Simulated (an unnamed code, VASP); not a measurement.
# Cross-check of K2S between VASP and the unnamed code, part 2 of 2

Aim: how closely do two programs agree when they are given the same cell, functional and k mesh? The cell is taken from a series of runs on this material, whose earlier steps may have relaxed, scaled, displaced or heated it; both programs get it as it stands.

VASP 6.6.1 and the unnamed code.

So far: The starting structure; VASP: relaxation of cell and atoms, BLYP.

**3. The unnamed code: relaxation of cell and atoms, BLYP**

Level of this step: the unnamed code beside VASP: Kohn-Sham DFT, plane waves, BLYP (unnamed code).

The unnamed code runs on its default PAW (the set named soft_2) files.

The same cell, functional (in two slightly different forms), mesh and smearing now go to the unnamed code, which takes its cutoff from its data sets.

input.yaml reads:

```yaml
crystal:
  lattice:
    - [0.0, 3.6955, 3.6955]
    - [3.6955, 0.0, 3.6955]
    - [3.6955, 3.6955, 0.0]
  atoms:
    - { symbol: K, position: [0.25, 0.25, 0.25] }
    - { symbol: K, position: [0.75, 0.75, 0.75] }
    - { symbol: S, position: [0.0, 0.0, 0.0] }
kpoints:
  mp_grid: { grid: [6, 6, 6] }
hamiltonian:
  xc: blyp
scf:
  occupations: { method: gaussian, width: 0.02 }
output:
  forces: true
  stress: true
  eigenvalues: true
relax:
  adjacent_minimum: "off"
  f_tol: 0.005
  max_steps: 60
  cell: { stress_tol: 0.03 }
```

The run is started by

```bash
> dft run input.yaml --threads 4 --pin off --max-ram 8192MiB --backend cpu --events-out ev --progress --plain --runs-dir out
```

Numbers of over 12 decimals in the logs are rounded to 6 here.

The program printed:

```text
Engine: dft, aarch64-unknown-linux-gnu
Pseudopotentials: kind: paw
Pseudopotential: K, paw, valence charge 9, recommended cutoff 420 eV (normal), K.paw
Pseudopotential: S, paw, valence charge 6, recommended cutoff 420 eV (normal), S.paw
Functional definition: BLYP
  parameter beta = 0.0042
  parameter a = 0.04918
  parameter b = 0.132
  parameter c = 0.2533
  parameter d = 0.349
  exchange = b88_x(beta = beta)
  correlation = lyp_c(a = a, b = b, c = c, d = d)
Crystal: 3 atoms, lattice volume = 100.937 Å³
Basis set: ecut = 420 eV, 1989 PW (Γ), exchange–correlation on 72×72×72 points (8 copies of the dense FFT grid, shifted against one another)
Bands: 16, of which v1, the nominal top of the filled ones, is band 12 counted from 1 (11 counted from 0)
Symmetry: 48 space group operations
Space group: Fm-3m (ITA 225), of the structure as read, at distance tolerance 4.7e-5 Å
k-points: 16 of 216
Non-local potential: K, projectors of the file, l = 0: 3, l = 1: 2, l = 2: 2
Non-local potential: S, projectors of the file, l = 0: 2, l = 1: 2, l = 2: 2
PAW form: soft (Blöchl's): semilocal exchange-correlation on the pseudo side does not see the compensation charge
PAW frozen core: K, regenerated for the run's functional, and the local potential with it (the file was generated under x = pbe(κ = 0.804, μ = 0.219515), c = pbe(β = 0.066725))
PAW frozen core: S, regenerated for the run's functional, and the local potential with it (the file was generated under x = pbe(κ = 0.804, μ = 0.219515), c = pbe(β = 0.066725))
PAW one-centre angular grid: K, 110 points (default); XC on 64 Gauss nodes
PAW one-centre angular grid: S, 110 points (default); XC on 64 Gauss nodes
Initial density: superposition of atomic densities (neutral atoms: chi_scale 0, normalization atom), corrected by the library's trained network
Initial wavefunctions: pseudopotential atomic-orbital guess
Functional: x = b88, c = lyp
SCF iter   1: F=—  HF=-3997.172554 eV  |F-HF|=—  |Δ(HF+E_count)|=         —  Δρ=4.84e-3  dr2=2.91e-2  ethr=1.77e-3  ⟨swp⟩=6.3  Hψ=1479  notcnv=0
preconditioner: auto → none  [insulator: Δε(μ)=2.513 eV  Ē_g=14.129 eV  σ=0.020 eV  W_gap=1.00  n_scr=14 (ndim 8)  ℏωp=16.5 eV  f_vac=0.137  D(μ)=0.00/eV (n_scr^D=0)  ε∞_Penn≈2.4]
SCF iter   2: F=—  HF=-3997.165118 eV  |F-HF|=—  |Δ(HF+E_count)|=   7.44e-3  Δρ=2.09e-3  dr2=6.95e-3  ethr=1.21e-4  ⟨swp⟩=2.4  Hψ=519  notcnv=0
SCF iter   3: F=—  HF=-3997.163247 eV  |F-HF|=—  |Δ(HF+E_count)|=   1.87e-3  Δρ=9.40e-4  dr2=2.74e-4  ethr=2.90e-5  ⟨swp⟩=2.0  Hψ=382  notcnv=0
SCF iter   4: F=—  HF=-3997.163237 eV  |F-HF|=—  |Δ(HF+E_count)|=   9.83e-6  Δρ=1.40e-4  dr2=5.78e-6  ethr=1.14e-6  ⟨swp⟩=2.4  Hψ=380  notcnv=0
SCF iter   5: F=—  HF=-3997.163274 eV  |F-HF|=—  |Δ(HF+E_count)|=   3.75e-5  Δρ=1.10e-5  dr2=4.08e-8  ethr=2.41e-8  ⟨swp⟩=2.4  Hψ=448  notcnv=0
SCF iter   6: F=-3997.163274 eV  HF=-3997.163274 eV  |F-HF|=1.38e-9  |Δ(HF+E_count)|=   2.06e-7  Δρ=1.29e-6  dr2=1.33e-9  ethr=1.70e-10  ⟨swp⟩=2.0  Hψ=909  notcnv=0
SCF 1 converged in 6 iterations: F = -3997.163274 eV  dr2 = 1.33e-9
  greatest PAW one-centre occupation: 0.987 electrons in one spin orbital (limit 2), on the K atom at site 1 (counted from 0), in its partial waves of l = 0
relax step   1: F+E_penalty+E_count = -3997.16327446 eV  Δ(F+E_penalty+E_count) = +0.000e0 eV  max|allowed force component| = 3.084e-18 eV/Å  Δτ_max = 0.0000 Å  P = +1.392 GPa  Ω = 100.937 Å³  (6 SCF iters, dr2 threshold 1.00e-7 eV, accepted)
[...]
relax step   2: F+E_penalty+E_count = -3997.18786191 eV  Δ(F+E_penalty+E_count) = -2.459e-2 eV  max|allowed force component| = 4.086e-17 eV/Å  Δτ_max = 0.0000 Å  P = +0.558 GPa  Ω = 105.043 Å³  energy of the carried Pulay correction = -3.671e-5 eV  (5 SCF iters, dr2 threshold 3.00e-7 eV, accepted)
[...]
relax step   3: F+E_penalty+E_count = -3997.19338612 eV  Δ(F+E_penalty+E_count) = -5.524e-3 eV  max|allowed force component| = 5.744e-17 eV/Å  Δτ_max = 0.0000 Å  P = +0.058 GPa  Ω = 107.984 Å³  energy of the carried Pulay correction = -6.212e-5 eV  (5 SCF iters, dr2 threshold 3.00e-7 eV, accepted)
[...]
relax step   4: F+E_penalty+E_count = -3997.19345052 eV  Δ(F+E_penalty+E_count) = -6.441e-5 eV  max|allowed force component| = 5.050e-17 eV/Å  Δτ_max = 0.0000 Å  P = +0.003 GPa  Ω = 108.338 Å³  energy of the carried Pulay correction = -6.513e-5 eV  (4 SCF iters, dr2 threshold 8.49e-9 eV, accepted)
[...]
relax step   5: F+E_penalty+E_count = -3997.19352261 eV  Δ(F+E_penalty+E_count) = -7.209e-5 eV  max|allowed force component| = 5.667e-17 eV/Å  Δτ_max = 0.0000 Å  P = +0.004 GPa  Ω = 108.338 Å³  stress off target by 3.82e-3 GPa  SCF on the basis re-selected at this cell (its energy is not comparable with the rows above)  (6 SCF iters)
basis re-selected at this cell: Δ(F+E_penalty+E_count) = -7.209e-5 eV, ΔP = +0.001 GPa vs the last step (what re-selecting the basis moved, of the pressure what is left beyond the Pulay correction that the steps carried, after the strain that the cell walked since its last selection, with what the two solves' SCF thresholds leave and, on support functions, any second-order correction that the steps lacked; it is no m [...]
SCF converged after 6 iterations
Free energy (F): -3997.193523 eV
Harris-Foulkes:  -3997.193523 eV  (|F-HF|=3.00e-11)
Internal energy: -3997.193523 eV  (E = F + TS)
E sigma→0 (E₀):  -3997.193523 eV
Fermi energy:    3.679750 eV
--- Per-component energies (eV) ---
  E_band       = -232.145014
  E_kinetic    = 615.709389
  E_local      = -1418.880038  (includes V_loc(G=0)·N_el)
  E_nonlocal   = 55.602216
  E_hartree    = 495.748382
  E_xc         = -364.770536
  E_vxc        = -412.048773  (∫ρ·V_xc dr)
  E_paw        = -2184.183156  (= ΣΔE_a)
  E_vpaw       = -64.024586  (= ΣTr[D̂ρ^β])
  E_aug_tail   = -0.000005  (compensation charges beyond the density's cutoff)
  E_ewald      = -1196.474136
  E_core_change = 0.054360  (= ΣΔE_core)
  E_smearing   = -0.000000  (= −TS)
  E_closure    = 0.000000  (closes the sum)
  Σ components = -3997.193523   (vs F -3997.193523, Δ=0.00e0)
--- Forces (eV/Å), atoms counted from 1 ---
  atom   1  K     -0.00000000     0.00000000     0.00000000
  atom   2  K      0.00000000    -0.00000000    -0.00000000
  atom   3  S      0.00000000    -0.00000000    -0.00000000
  max |Σ_I F_I| component: 1.39e-17 eV/Å
--- Stress (GPa, compression-positive) ---
        0.003817       0.000000      -0.000000
       -0.000000       0.003817       0.000000
       -0.000000       0.000000       0.003817
  P = ⅓ Tr σ = 0.0038 GPa (0.038 kbar)
--- Band table (eV; the first three rows and the last of 16) ---
  k-point 0: bands = [... 8 lower, -7.0296, 2.4115, 2.4115, 2.4115, 4.7999, 7.9207, 7.9207, 9.6964]
  k-point 1: bands = [... 8 lower, -6.9915, 2.2394, 2.4373, 2.4373, 5.3207, 7.9508, 7.9508, 9.2088]
  k-point 2: bands = [... 8 lower, -6.9186, 2.0406, 2.4888, 2.4888, 6.3152, 8.0908, 8.0908, 8.2597]
  k-point 15: bands = [... 8 lower, -6.8465, 2.0381, 2.3803, 2.5490, 6.2787, 7.8357, 8.3534, 9.2280]
--- Relaxed structure (4 steps of the walk, 4 accepted, 1 SCFs on fresh bases) ---
  F+E_penalty+E_count = -3997.19352261 eV   max|allowed force component| = 5.667e-17 eV/Å   (the final SCF, on the basis selected at the relaxed cell)
  cell:  # Å, volume = 108.3376 Å³
    - [0, 3.783697, 3.783697]
    - [3.783697, 0, 3.783697]
    - [3.783697, 3.783697, 0]
  atoms:
    - { symbol: K, position: [0.25, 0.25, 0.25] }
    - { symbol: K, position: [0.750000, 0.750000, 0.750000] }
    - { symbol: S, position: [0, 0, 0] }
```

It took 4.4 s on 4 threads of Arm Neoverse N1, shared host; peak memory 0.36 GiB.

In the SCF lines HF is the Harris–Foulkes energy and dr2 the Hartree energy of the density residual, in eV; the loop may stop once dr2 is under the threshold and the program's other checks hold. Hψ counts applications of the Hamiltonian.

**4. Side by side**

Known differences besides the potentials themselves: the cutoff is 420 eV in the unnamed code and 600 eV in VASP; the unnamed code makes its cores anew for this functional, VASP keeps those of its PBE data sets; VASP's log shows a relativistic correction to its local exchange, the unnamed code's none; the unnamed code adds a Pulay correction to the stress that steers its cell, VASP none. Total energies have different zeros and are not compared.

Compared:

```
                                         quantity  unnamed   VASP  difference
                                      volume (Å³)  108.34  108.61     -0.25 %
edge a after relaxation, in the typed setting (Å)   5.351   5.355     -0.08 %
```

**5. What came out**

* difference in volume (relaxation of cell and atoms, BLYP): -0.25 %

**Reading.** The difference in volume is -0.25 % (relaxation of cell and atoms, BLYP), within the 1.2 % picked in this series as the mark of a large difference, as far as the stopping tolerances let one tell. Such differences can come from data sets, numerical settings and the points named under the comparisons, not from the functional's error against experiment.

[Lines on the potential files, build, host, timing and source positions are cut from VASP's logs without a mark.]

[Logs are printed without paths, hosts, clocks, repeated set-up lines and the standing remarks that a program may print on its own settings, such as how far it seeks lower states.]

[Hosts, paths, dates, database ids (printed as entryN), source tags and the programs' standing remarks are cut or masked in the printed files.]

[VASP runs that did not converge can be left out without a line of their own.]
